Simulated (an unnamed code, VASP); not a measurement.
# Cross-check of AlN between VASP and the unnamed code

Wanted: the spread between two codes on one cell, functional and k mesh. The cell is taken from a series of runs on this material, whose earlier steps may have relaxed, scaled, displaced or heated it; both programs get it as it stands.

Main program and level: unnamed code; plane waves, with VASP 6.6.1 beside it; PBEsol.

## (1) The structure

The structure is hexagonal, space group P6_3mc (No. 186). Conventional cell: a = 3.113 Å, b = 3.113 Å, c = 4.981 Å, α = 90.00°, β = 90.00°, γ = 120.00°. Nearest to Al lie 4 N at 1.89 Å. N has 4 Al at 1.89 Å nearest. Farther neighbours and most contacts between anions are not listed.

## (2) the unnamed code: dielectric response, PBEsol, pair 1

The unnamed code runs on its PAW soft_1 files.

The response to a field tests empty states and converges slowly with the mesh.

input.yaml

```yaml
crystal:
  lattice:
    - [3.113, 0.0, 0.0]
    - [-1.5565, 2.695937082, 0.0]
    - [0.0, 0.0, 4.981]
  atoms:
    - { symbol: Al, position: [0.6666666667, 0.3333333333, 0.5] }
    - { symbol: Al, position: [0.3333333333, 0.6666666667, 0.0] }
    - { symbol: "N", position: [0.6666666667, 0.3333333333, 0.88] }
    - { symbol: "N", position: [0.3333333333, 0.6666666667, 0.38] }
kpoints:
  mp_grid: { grid: [8, 8, 5] }
scf:
  occupations: { method: fixed }
hamiltonian:
  xc: pbesol
  pseudopotentials: { kind: paw, paw: { folder: soft_1 }, xc_functional: pbe }
dielectric: {}
```

Launch:

```bash
$ dft run input.yaml --threads 4 --pin off --max-ram 8192MiB --backend cpu --events-out ev --progress --plain --runs-dir out
```

Numbers of over 12 decimals in the logs are rounded to 6 here.

The program printed:

```text
Engine: dft, x86_64-unknown-linux-gnu
Pseudopotentials: kind: paw
Pseudopotential: Al, paw, valence charge 3, recommended cutoff 420 eV (normal), soft_1/Al.paw
Pseudopotential: N, paw, valence charge 5, recommended cutoff 420 eV (normal), soft_1/N.paw
Functional definition: PBEsol
  exchange = pbesol_x
  correlation = pbesol_c
Crystal: 4 atoms, lattice volume = 41.803 Å³
Basis set: ecut = 420 eV, 809 PW (Γ), exchange–correlation on 48×48×72 points (8 copies of the dense FFT grid, shifted against one another)
Bands: 12, of which v1, the nominal top of the filled ones, is band 8 counted from 1 (7 counted from 0)
Symmetry: 12 space group operations
k-points: 93 of 320 (irreducible under 2 space group operations, time reversal used)
Non-local potential: Al, projectors of the file, l = 0: 2, l = 1: 2, l = 2: 1
Non-local potential: N, projectors of the file, l = 0: 2, l = 1: 2, l = 2: 1
PAW form: soft (Blöchl's): semilocal exchange-correlation on the pseudo side does not see the compensation charge
PAW frozen core: Al, regenerated for the run's functional, and the local potential with it (the file was generated under x = pbe(κ = 0.804, μ = 0.219515), c = pbe(β = 0.066725))
PAW frozen core: N, regenerated for the run's functional, and the local potential with it (the file was generated under x = pbe(κ = 0.804, μ = 0.219515), c = pbe(β = 0.066725))
PAW one-centre angular grid: Al, 110 points (default); XC on 64 Gauss nodes
PAW one-centre angular grid: N, 110 points (default); XC on 64 Gauss nodes
Initial density: superposition of atomic densities (chi_scale 0.1, normalization cell, long waves kept (reshape's long-wave potential 0.00 eV rms))
Initial wavefunctions: pseudopotential atomic-orbital guess
Functional: x = pbesol(κ = 0.804, μ = 0.123457), c = pbesol(β = 0.046)
SCF iter   1: F=—  HF=-1814.639502 eV  |F-HF|=—  |Δ(HF+E_count)|=         —  Δρ=1.30e-1  dr2=8.75e0  ethr=3.10e-3  ⟨swp⟩=4.8  Hψ=5986  notcnv=0  defer=67
preconditioner: auto → none  [insulator: Δε(μ)=5.413 eV  Ē_g=14.143 eV  n_scr=2 (ndim 8)  ℏωp=23.0 eV  f_vac=0.000  ε∞_Penn≈3.6]
SCF iter   2: F=—  HF=-1812.334182 eV  |F-HF|=—  |Δ(HF+E_count)|=    2.31e0  Δρ=7.33e-2  dr2=1.32e0  ethr=3.10e-3  ⟨swp⟩=3.3  Hψ=3326  notcnv=0  defer=183
SCF iter   3: F=—  HF=-1811.951094 eV  |F-HF|=—  |Δ(HF+E_count)|=   3.83e-1  Δρ=2.23e-2  dr2=1.06e-1  ethr=3.10e-3  ⟨swp⟩=2.3  Hψ=2656  notcnv=0  defer=166
SCF iter   4: F=—  HF=-1811.924006 eV  |F-HF|=—  |Δ(HF+E_count)|=   2.71e-2  Δρ=9.50e-4  dr2=1.72e-4  ethr=6.64e-4  ⟨swp⟩=2.0  Hψ=1342  notcnv=0  defer=186
SCF iter   5: F=—  HF=-1811.923922 eV  |F-HF|=—  |Δ(HF+E_count)|=   8.43e-5  Δρ=2.46e-4  dr2=5.83e-6  ethr=1.07e-6  ⟨swp⟩=2.0  Hψ=1788  notcnv=0  defer=186
SCF iter   6: F=—  HF=-1811.923920 eV  |F-HF|=—  |Δ(HF+E_count)|=   1.64e-6  Δρ=1.78e-5  dr2=7.36e-8  ethr=3.64e-8  ⟨swp⟩=2.3  Hψ=1753  notcnv=0
SCF iter   7: F=—  HF=-1811.923920 eV  |F-HF|=—  |Δ(HF+E_count)|=   8.74e-8  Δρ=2.76e-6  dr2=1.22e-9  ethr=4.60e-10  ⟨swp⟩=2.6  Hψ=1834  notcnv=0
SCF iter   8: F=-1811.923920 eV  HF=-1811.923920 eV  |F-HF|=1.52e-11  |Δ(HF+E_count)|=  4.92e-10  Δρ=2.76e-7  dr2=2.31e-11  ethr=1.00e-12  ⟨swp⟩=3.6  Hψ=4190  notcnv=0
SCF 1 converged in 8 iterations: F = -1811.923920 eV  dr2 = 2.31e-11
  greatest PAW one-centre occupation: 0.787 electrons in one spin orbital (limit 2), on the N atom at site 3 (counted from 0), in its partial waves of l = 0
NSCF: frozen V_eff on 5 k-points
DFPT response loops at Γ: preconditioner auto → none (the input reference at scf.mixing.eps_inf says where Resta's filter doesn't serve); β = 0.50; Broyden in place of MSR1
── the response to a field inside a basis, on 8×8×6 k-points: an SCF that follows is theirs, and a resumed run solves both again ──
Bands: 9, of which v1, the nominal top of the filled ones, is band 8 counted from 1 (7 counted from 0)
k-points: 60 of 384 (irreducible under 4 space group operations, time reversal used)
Initial density: handed on by an earlier stage of this run
Initial wavefunctions: pseudopotential atomic-orbital guess (no wavefunctions were taken with the density)
Eigensolver: Dense (60 Hₖ)
SCF iter   1: F=—  HF=-1811.923789 eV  |F-HF|=—  |Δ(HF+E_count)|=         —  Δρ=2.17e-4  dr2=2.93e-6  ethr=1.00e-1
preconditioner: auto → none  [insulator: Δε(μ)=4.612 eV  Ē_g=11.072 eV  n_scr=2 (ndim 8)  ℏωp=23.0 eV  f_vac=0.000  ε∞_Penn≈5.3]
SCF iter   2: F=—  HF=-1811.923791 eV  |F-HF|=—  |Δ(HF+E_count)|=   2.08e-6  Δρ=1.03e-4  dr2=8.04e-7  ethr=1.83e-8
SCF iter   3: F=—  HF=-1811.923792 eV  |F-HF|=—  |Δ(HF+E_count)|=   8.91e-7  Δρ=3.73e-5  dr2=3.22e-7  ethr=5.03e-9
SCF iter   4: F=-1811.923792 eV  HF=-1811.923792 eV  |F-HF|=1.13e-9  |Δ(HF+E_count)|=   4.32e-8  Δρ=3.38e-6  dr2=1.40e-9  ethr=2.01e-9
SCF 1 converged in 4 iterations: F = -1811.923792 eV  dr2 = 1.40e-9
DFPT response loops at Γ: mixed as the last ones told, above
SCF converged after 8 iterations
Free energy (F): -1811.923920 eV
Harris-Foulkes:  -1811.923920 eV  (|F-HF|=1.52e-11)
Internal energy: -1811.923920 eV  (E = F + TS)
E sigma→0 (E₀):  -1811.923920 eV
Fermi energy:    7.013565 eV
--- Per-component energies (eV) ---
  E_band       = 28.579143
  E_kinetic    = 312.058853
  E_local      = -418.829875  (includes V_loc(G=0)·N_el)
  E_nonlocal   = 89.702925
  E_hartree    = 153.467843
  E_xc         = -196.010527
  E_vxc        = -213.039651  (∫ρ·V_xc dr)
  E_paw        = -1160.746070  (= ΣΔE_a)
  E_vpaw       = -48.250508  (= ΣTr[D̂ρ^β])
  E_aug_tail   = 0.001725  (compensation charges beyond the density's cutoff)
  E_ewald      = -591.663270
  E_core_change = 0.094476  (= ΣΔE_core)
  E_smearing   = -0.000000  (= −TS)
  E_closure    = -0.000000  (closes the sum)
  Σ components = -1811.923920   (vs F -1811.923920, Δ=0.00e0)
--- Band table (eV; the first three rows and the last of 93) ---
  k-point 0: bands = [... 4 lower, 6.1796, 6.8337, 6.8337, 7.0136, 11.1463, 13.5844, 17.5193, 18.0649]
  k-point 1: bands = [... 4 lower, 6.2388, 6.2388, 6.7678, 6.7678, 11.8192, 13.6739, 17.2835, 18.0280]
  k-point 2: bands = [... 4 lower, 6.3969, 6.3969, 6.5989, 6.5989, 12.9535, 13.6507, 17.0622, 17.6817]
  k-point 92: bands = [... 4 lower, 3.8443, 4.3064, 5.6457, 6.2605, 13.4144, 13.7361, 15.7524, 16.1485]
--- Dielectric response (ions clamped): 3 representative field directions + reference, inside a basis on a mesh of 384 k-points (Σ response iterations 15) ---
  ε∞ (high-frequency dielectric tensor):
        4.501529    -0.000000     0.000000
       -0.000000     4.501529     0.000000
        0.000000     0.000000     4.708604
  Born effective charges Z* (e; rows j = field, columns β = displacement):
    site 0:
         2.52678   -0.00000    0.00000
        -0.00000    2.52678   -0.00000
         0.00000   -0.00000    2.68289
    site 1:
         2.52678   -0.00000    0.00000
        -0.00000    2.52678    0.00000
         0.00000    0.00000    2.68289
    site 2:
        -2.52678    0.00000   -0.00000
         0.00000   -2.52678    0.00000
         0.00000    0.00000   -2.68289
    site 3:
        -2.52678    0.00000    0.00000
         0.00000   -2.52678   -0.00000
        -0.00000   -0.00000   -2.68289
  Z* charge neutrality: 1.052e-3 e pre-enforcement
  solved inside a basis spanned on kpoints, on 8×8×6 k-points, its susceptibility summed on 12×12×6: ε∞ is read to err by 1.5e-2, Z* by 1.2e-2 e (field_mesh: kpoints solves on kpoints); Z* is corrected for what the basis lacks
```

Elapsed: 46 s, on 4 threads of Intel Xeon at 2.50GHz (Skylake/Cascade Lake), shared host; peak memory 0.5 GiB.

Reading the cycles: dr2 is the Hartree energy of the density residual (eV), the measure of convergence; HF is the Harris–Foulkes estimate of the energy, which meets the free energy F at convergence.

[end of part 1 of 3]

[Lines on the potential files, build, host, timing and source positions are cut from VASP's logs without a mark.]

[Logs are printed without paths, hosts, clocks, repeated set-up lines and the standing remarks that a program may print on its own settings, such as how far it seeks lower states.]

[Hosts, paths, dates, database ids (printed as entryN), source tags and the programs' standing remarks are cut or masked in the printed files.]

[VASP runs that did not converge can be left out without a line of their own.]
